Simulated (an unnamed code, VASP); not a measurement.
## GaP: VASP beside the unnamed code

Wanted: the spread between two codes on one cell, functional and k mesh. The cell is taken from a series of runs on this material, whose earlier steps may have relaxed, scaled, displaced or heated it; both programs get it as it stands.

Calculated with the unnamed code; plane waves, with VASP 6.6.1 beside it; PBE.

### 1. The starting structure

The structure is tetragonal, space group I-4m2 (No. 119). Conventional cell: a = 4.011 Å, b = 4.011 Å, c = 5.366 Å, α = 90.00°, β = 90.00°, γ = 90.00°. Nearest to P lie 4 Ga at 2.41 Å. Ga has 4 P at 2.41 Å nearest. Farther neighbours are not listed.

### 2. The unnamed code: zone-centre phonons, PBE

The unnamed code runs on its PAW soft_1 files.

Second derivatives magnify differences that forces hide, and they need a tight electronic threshold.

Contents of input.yaml:

```yaml
crystal:
  lattice:
    - [0.0, 2.8358577296, 2.6830924039]
    - [2.8358577296, 0.0, 2.6830924039]
    - [2.8358577296, 2.8358577296, 0.0]
  atoms:
    - { symbol: P, position: [0.75, 0.75, 0.75] }
    - { symbol: Ga, position: [0.0, 0.0, 0.0] }
kpoints:
  mp_grid: { grid: [12, 12, 12] }
hamiltonian:
  xc: pbe
  pseudopotentials: { kind: paw, paw: { folder: soft_1 } }
scf:
  occupations: { method: fixed }
output:
  eigenvalues: true
phonons:
  method: dfpt
  dielectric: true
  rigid_motions: translations
```

Run with:

```bash
dft run input.yaml --threads 4 --pin off --max-ram 10240MiB --backend cpu --events-out ev --progress --plain --runs-dir out
```

Numbers of over 12 decimals in the logs are rounded to 6 here.

What it wrote:

```text
Engine: dft, aarch64-unknown-linux-gnu
Pseudopotentials: kind: paw
Pseudopotential: P, paw, valence charge 5, recommended cutoff 420 eV (normal), soft_1/P.paw
Pseudopotential: Ga, paw, valence charge 13, recommended cutoff 420 eV (normal), soft_1/Ga.paw
Functional definition: PBE
  parameter kappa = 0.804
  parameter beta = 0.066725
  exchange = pbe_x(kappa = kappa, mu = beta*pi^2/3)
  correlation = pbe_c(beta = beta)
Crystal: 2 atoms, lattice volume = 43.155 Å³
Basis set: ecut = 420 eV, 845 PW (Γ), exchange–correlation on 54×54×54 points (8 copies of the dense FFT grid, shifted against one another)
Bands: 13, of which v1, the nominal top of the filled ones, is band 9 counted from 1 (8 counted from 0)
Symmetry: 8 space group operations
k-points: 868 of 1728 (irreducible under 1 space group operation, time reversal used)
Non-local potential: P, projectors of the file, l = 0: 2, l = 1: 2, l = 2: 1
Non-local potential: Ga, projectors of the file, l = 0: 2, l = 1: 2, l = 2: 3, l = 3: 1
PAW form: soft (Blöchl's): semilocal exchange-correlation on the pseudo side does not see the compensation charge
PAW one-centre angular grid: P, 110 points (default); XC on 64 Gauss nodes
PAW one-centre angular grid: Ga, 590 points (default); XC on 64 Gauss nodes
Initial density: superposition of atomic densities (chi_scale 0.1, normalization cell, long waves kept (reshape's long-wave potential 0.00 eV rms))
Initial wavefunctions: pseudopotential atomic-orbital guess
Functional: x = pbe(κ = 0.804, μ = 0.219515), c = pbe(β = 0.066725)
SCF iter   1: F=—  HF=-4539.667148 eV  |F-HF|=—  |Δ(HF+E_count)|=         —  Δρ=4.40e-2  dr2=6.59e-1  ethr=3.10e-3  ⟨swp⟩=5.0  Hψ=60458  notcnv=0  defer=1684
preconditioner: auto → none  [insulator: Δε(μ)=1.259 eV  Ē_g=15.069 eV  n_scr=14 (ndim 8)  ℏωp=24.0 eV  f_vac=0.000  ε∞_Penn≈3.5]
SCF iter   2: F=—  HF=-4539.543372 eV  |F-HF|=—  |Δ(HF+E_count)|=   1.24e-1  Δρ=2.07e-2  dr2=1.01e-1  ethr=3.10e-3  ⟨swp⟩=2.1  Hψ=20717  notcnv=0  defer=1632
SCF iter   3: F=—  HF=-4539.539700 eV  |F-HF|=—  |Δ(HF+E_count)|=   3.67e-3  Δρ=5.66e-3  dr2=1.41e-2  ethr=5.61e-4  ⟨swp⟩=3.0  Hψ=20852  notcnv=0  defer=1716
SCF iter   4: F=—  HF=-4539.535983 eV  |F-HF|=—  |Δ(HF+E_count)|=   3.72e-3  Δρ=1.98e-3  dr2=6.92e-4  ethr=7.82e-5  ⟨swp⟩=2.1  Hψ=20955  notcnv=0  defer=1726
SCF iter   5: F=—  HF=-4539.535617 eV  |F-HF|=—  |Δ(HF+E_count)|=   3.66e-4  Δρ=4.19e-4  dr2=3.19e-5  ethr=3.84e-6  ⟨swp⟩=2.0  Hψ=20832  notcnv=0  defer=1736
SCF iter   6: F=—  HF=-4539.535637 eV  |F-HF|=—  |Δ(HF+E_count)|=   1.99e-5  Δρ=4.05e-5  dr2=3.20e-7  ethr=1.77e-7  ⟨swp⟩=3.0  Hψ=19139  notcnv=0  defer=288
SCF iter   7: F=—  HF=-4539.535637 eV  |F-HF|=—  |Δ(HF+E_count)|=   5.83e-9  Δρ=5.73e-6  dr2=1.07e-8  ethr=1.78e-9  ⟨swp⟩=2.0  Hψ=19094  notcnv=0  defer=7
SCF iter   8: F=-4539.535637 eV  HF=-4539.535637 eV  |F-HF|=5.73e-11  |Δ(HF+E_count)|=   2.53e-8  Δρ=3.00e-7  dr2=2.62e-11  ethr=1.00e-12  ⟨swp⟩=8.4  Hψ=90268  notcnv=0
SCF 1 converged in 8 iterations: F = -4539.535637 eV  dr2 = 2.62e-11
  greatest PAW one-centre occupation: 0.994 electrons in one spin orbital (limit 2), on the Ga atom at site 1 (counted from 0), in its partial waves of l = 2
NSCF: frozen V_eff on 3 k-points
DFPT response loops at Γ: preconditioner auto → none (the input reference at scf.mixing.eps_inf says where Resta's filter doesn't serve); β = 0.50; Broyden in place of MSR1
── the response to a field inside a basis, on 14×14×14 k-points: an SCF that follows is theirs, and a resumed run solves both again ──
Bands: 10, of which v1, the nominal top of the filled ones, is band 9 counted from 1 (8 counted from 0)
k-points: 735
Initial density: handed on by an earlier stage of this run
Initial wavefunctions: pseudopotential atomic-orbital guess (no wavefunctions were taken with the density)
Eigensolver: Dense (735 Hₖ)
SCF iter   1: F=—  HF=-4539.535155 eV  |F-HF|=—  |Δ(HF+E_count)|=         —  Δρ=1.97e-4  dr2=6.53e-6  ethr=1.00e-1
preconditioner: auto → none  [insulator: Δε(μ)=1.204 eV  Ē_g=12.912 eV  n_scr=14 (ndim 8)  ℏωp=24.0 eV  f_vac=0.012  ε∞_Penn≈4.4]
SCF iter   2: F=—  HF=-4539.535154 eV  |F-HF|=—  |Δ(HF+E_count)|=   7.97e-7  Δρ=1.51e-4  dr2=4.04e-6  ethr=3.63e-8
SCF iter   3: F=—  HF=-4539.535155 eV  |F-HF|=—  |Δ(HF+E_count)|=   1.15e-6  Δρ=3.59e-5  dr2=5.80e-7  ethr=2.24e-8
SCF iter   4: F=-4539.535154 eV  HF=-4539.535154 eV  |F-HF|=8.55e-9  |Δ(HF+E_count)|=   7.35e-7  Δρ=5.89e-6  dr2=1.28e-8  ethr=3.22e-9
SCF 1 converged in 4 iterations: F = -4539.535154 eV  dr2 = 1.28e-8
DFPT response loops at Γ: mixed as the last ones told, above
WARN: field response: ε∞ stands inside a basis, on 14×14×14 points; the force constants stand on the 12×12×12 k-mesh, whose period is 11.44 times the interband length at k = (0.0000, 0.0000, 0.0000), direct gap 1.107 eV, under 14: take them and everything formed from them as unconverged, and compare with a denser kpoints.mp_grid
SCF converged after 8 iterations
Free energy (F): -4539.535637 eV
Harris-Foulkes:  -4539.535637 eV  (|F-HF|=5.73e-11)
Internal energy: -4539.535637 eV  (E = F + TS)
E sigma→0 (E₀):  -4539.535637 eV
Fermi energy:    6.472051 eV
--- Per-component energies (eV) ---
  E_band       = -69.928258
  E_kinetic    = 178.835107
  E_local      = -1717.229533  (includes V_loc(G=0)·N_el)
  E_nonlocal   = -60.416522
  E_hartree    = 1030.155488
  E_xc         = -135.397470
  E_vxc        = -115.906767  (∫ρ·V_xc dr)
  E_paw        = -2550.123408  (= ΣΔE_a)
  E_vpaw       = -415.521406  (= ΣTr[D̂ρ^β])
  E_aug_tail   = -0.000219  (compensation charges beyond the density's cutoff)
  E_ewald      = -1285.359079
  E_smearing   = -0.000000  (= −TS)
  E_closure    = 0.000000  (closes the sum)
  Σ components = -4539.535637   (vs F -4539.535637, Δ=0.00e0)
--- Band table (eV; the first three rows and the last of 868) ---
  k-point 0: bands = [... 5 lower, -5.7306, 6.2013, 6.2013, 6.4721, 7.5791, 10.1262, 10.2502, 10.2502]
  k-point 1: bands = [... 5 lower, -5.6474, 5.3512, 6.0924, 6.3041, 8.1679, 10.2194, 10.3999, 10.4534]
  k-point 2: bands = [... 5 lower, -5.4035, 3.9442, 5.8319, 6.0854, 8.4024, 10.6289, 10.7186, 11.1746]
  k-point 867: bands = [... 5 lower, -3.8652, 0.0163, 5.0651, 5.4692, 7.7235, 10.8328, 11.2731, 14.4614]
--- Phonons (Γ-DFPT): 4 representative perturbations + reference, on 868 of 1728 k-points (Σ response iterations 12) ---
  k mesh reduced under 1 symmetry operation, with k and −k counted as one. Each operation leaves every solved perturbation unchanged. A smaller set is not considered because the run solves the response to a homogeneous field
  ASR residual: 2.514e-4 → 0.000e0 eV/Å²; symmetrization residual: 4.890e-6 eV/Å²
  ASR residual per site (eV/Å²): 5.04e-5 2.51e-4
  Γ frequencies (cm⁻¹): 0.00 0.00 0.00 329.11 329.11 329.70
  ε∞ (high-frequency dielectric tensor):
       11.248756     0.000000     0.000000
        0.000000    11.248756     0.000000
        0.000000     0.000000    10.796178
  ε⁰ (static dielectric tensor: ions relaxed, cell fixed):
       13.958413     0.000000     0.000000
        0.000000    13.958413     0.000000
        0.000000     0.000000    12.923002
  ε⁰ − ε∞ (ionic part):
        2.709657    -0.000000     0.000000
       -0.000000     2.709657    -0.000000
        0.000000    -0.000000     2.126823
  softest optical mode at Γ: 329.11 cm⁻¹; the repairs (sum rule, projections) moved no ω² at Γ by more than (1.11 cm⁻¹)²
  Born effective charges Z* (e; rows j = field, columns β = displacement):
    site 0:
        -2.34952    0.00000   -0.00000
         0.00000   -2.34952   -0.00000
        -0.00000   -0.00000   -2.08528
    site 1:
         2.34952    0.00000    0.00000
         0.00000    2.34952    0.00000
         0.00000    0.00000    2.08528
  Z* charge neutrality: 3.485e-4 e pre-enforcement
  solved inside a basis spanned on kpoints, on 14×14×14 k-points transformed towards the longest dipole: ε∞ is read to err by 3.1e-2, Z* by 1.4e-2 e (field_mesh: kpoints solves on kpoints); Z* is corrected for what the basis lacks
  optical modes at Γ without the LO–TO term, one row a degenerate level:
      ω (cm⁻¹)  modes    IR ((D/Å)²/amu)
        329.11      2            11.8767
        329.70      1             4.6777
  optical modes at Γ + LO–TO along q̂ = [1.0000, 0.0000, 0.0000]:
      ω (cm⁻¹)  modes    IR ((D/Å)²/amu)
        329.11      1             5.9383
        329.70      1             4.6777
        366.61      1             5.9383
  optical modes at Γ + LO–TO along q̂ = [0.0000, 1.0000, 0.0000]:
      ω (cm⁻¹)  modes    IR ((D/Å)²/amu)
        329.11      1             5.9383
        329.70      1             4.6777
        366.61      1             5.9383
  optical modes at Γ + LO–TO along q̂ = [0.0000, 0.0000, 1.0000]:
      ω (cm⁻¹)  modes    IR ((D/Å)²/amu)
        329.11      2            11.8767
        360.71      1             4.6777
```

Run time: 2.2 min. Hardware: 4 threads of Arm Neoverse V1, shared host; peak memory 2 GiB.

The column dr2 measures how far the density is from self-consistency, as an energy; F and HF (Harris–Foulkes) agree once it is small.

(Continued in part 2 of 2.)

[Lines on the potential files, build, host, timing and source positions are cut from VASP's logs without a mark.]

[Logs are printed without paths, hosts, clocks, repeated set-up lines and the standing remarks that a program may print on its own settings, such as how far it seeks lower states.]

[Hosts, paths, dates, database ids (printed as entryN), source tags and the programs' standing remarks are cut or masked in the printed files.]

[VASP runs that did not converge can be left out without a line of their own.]
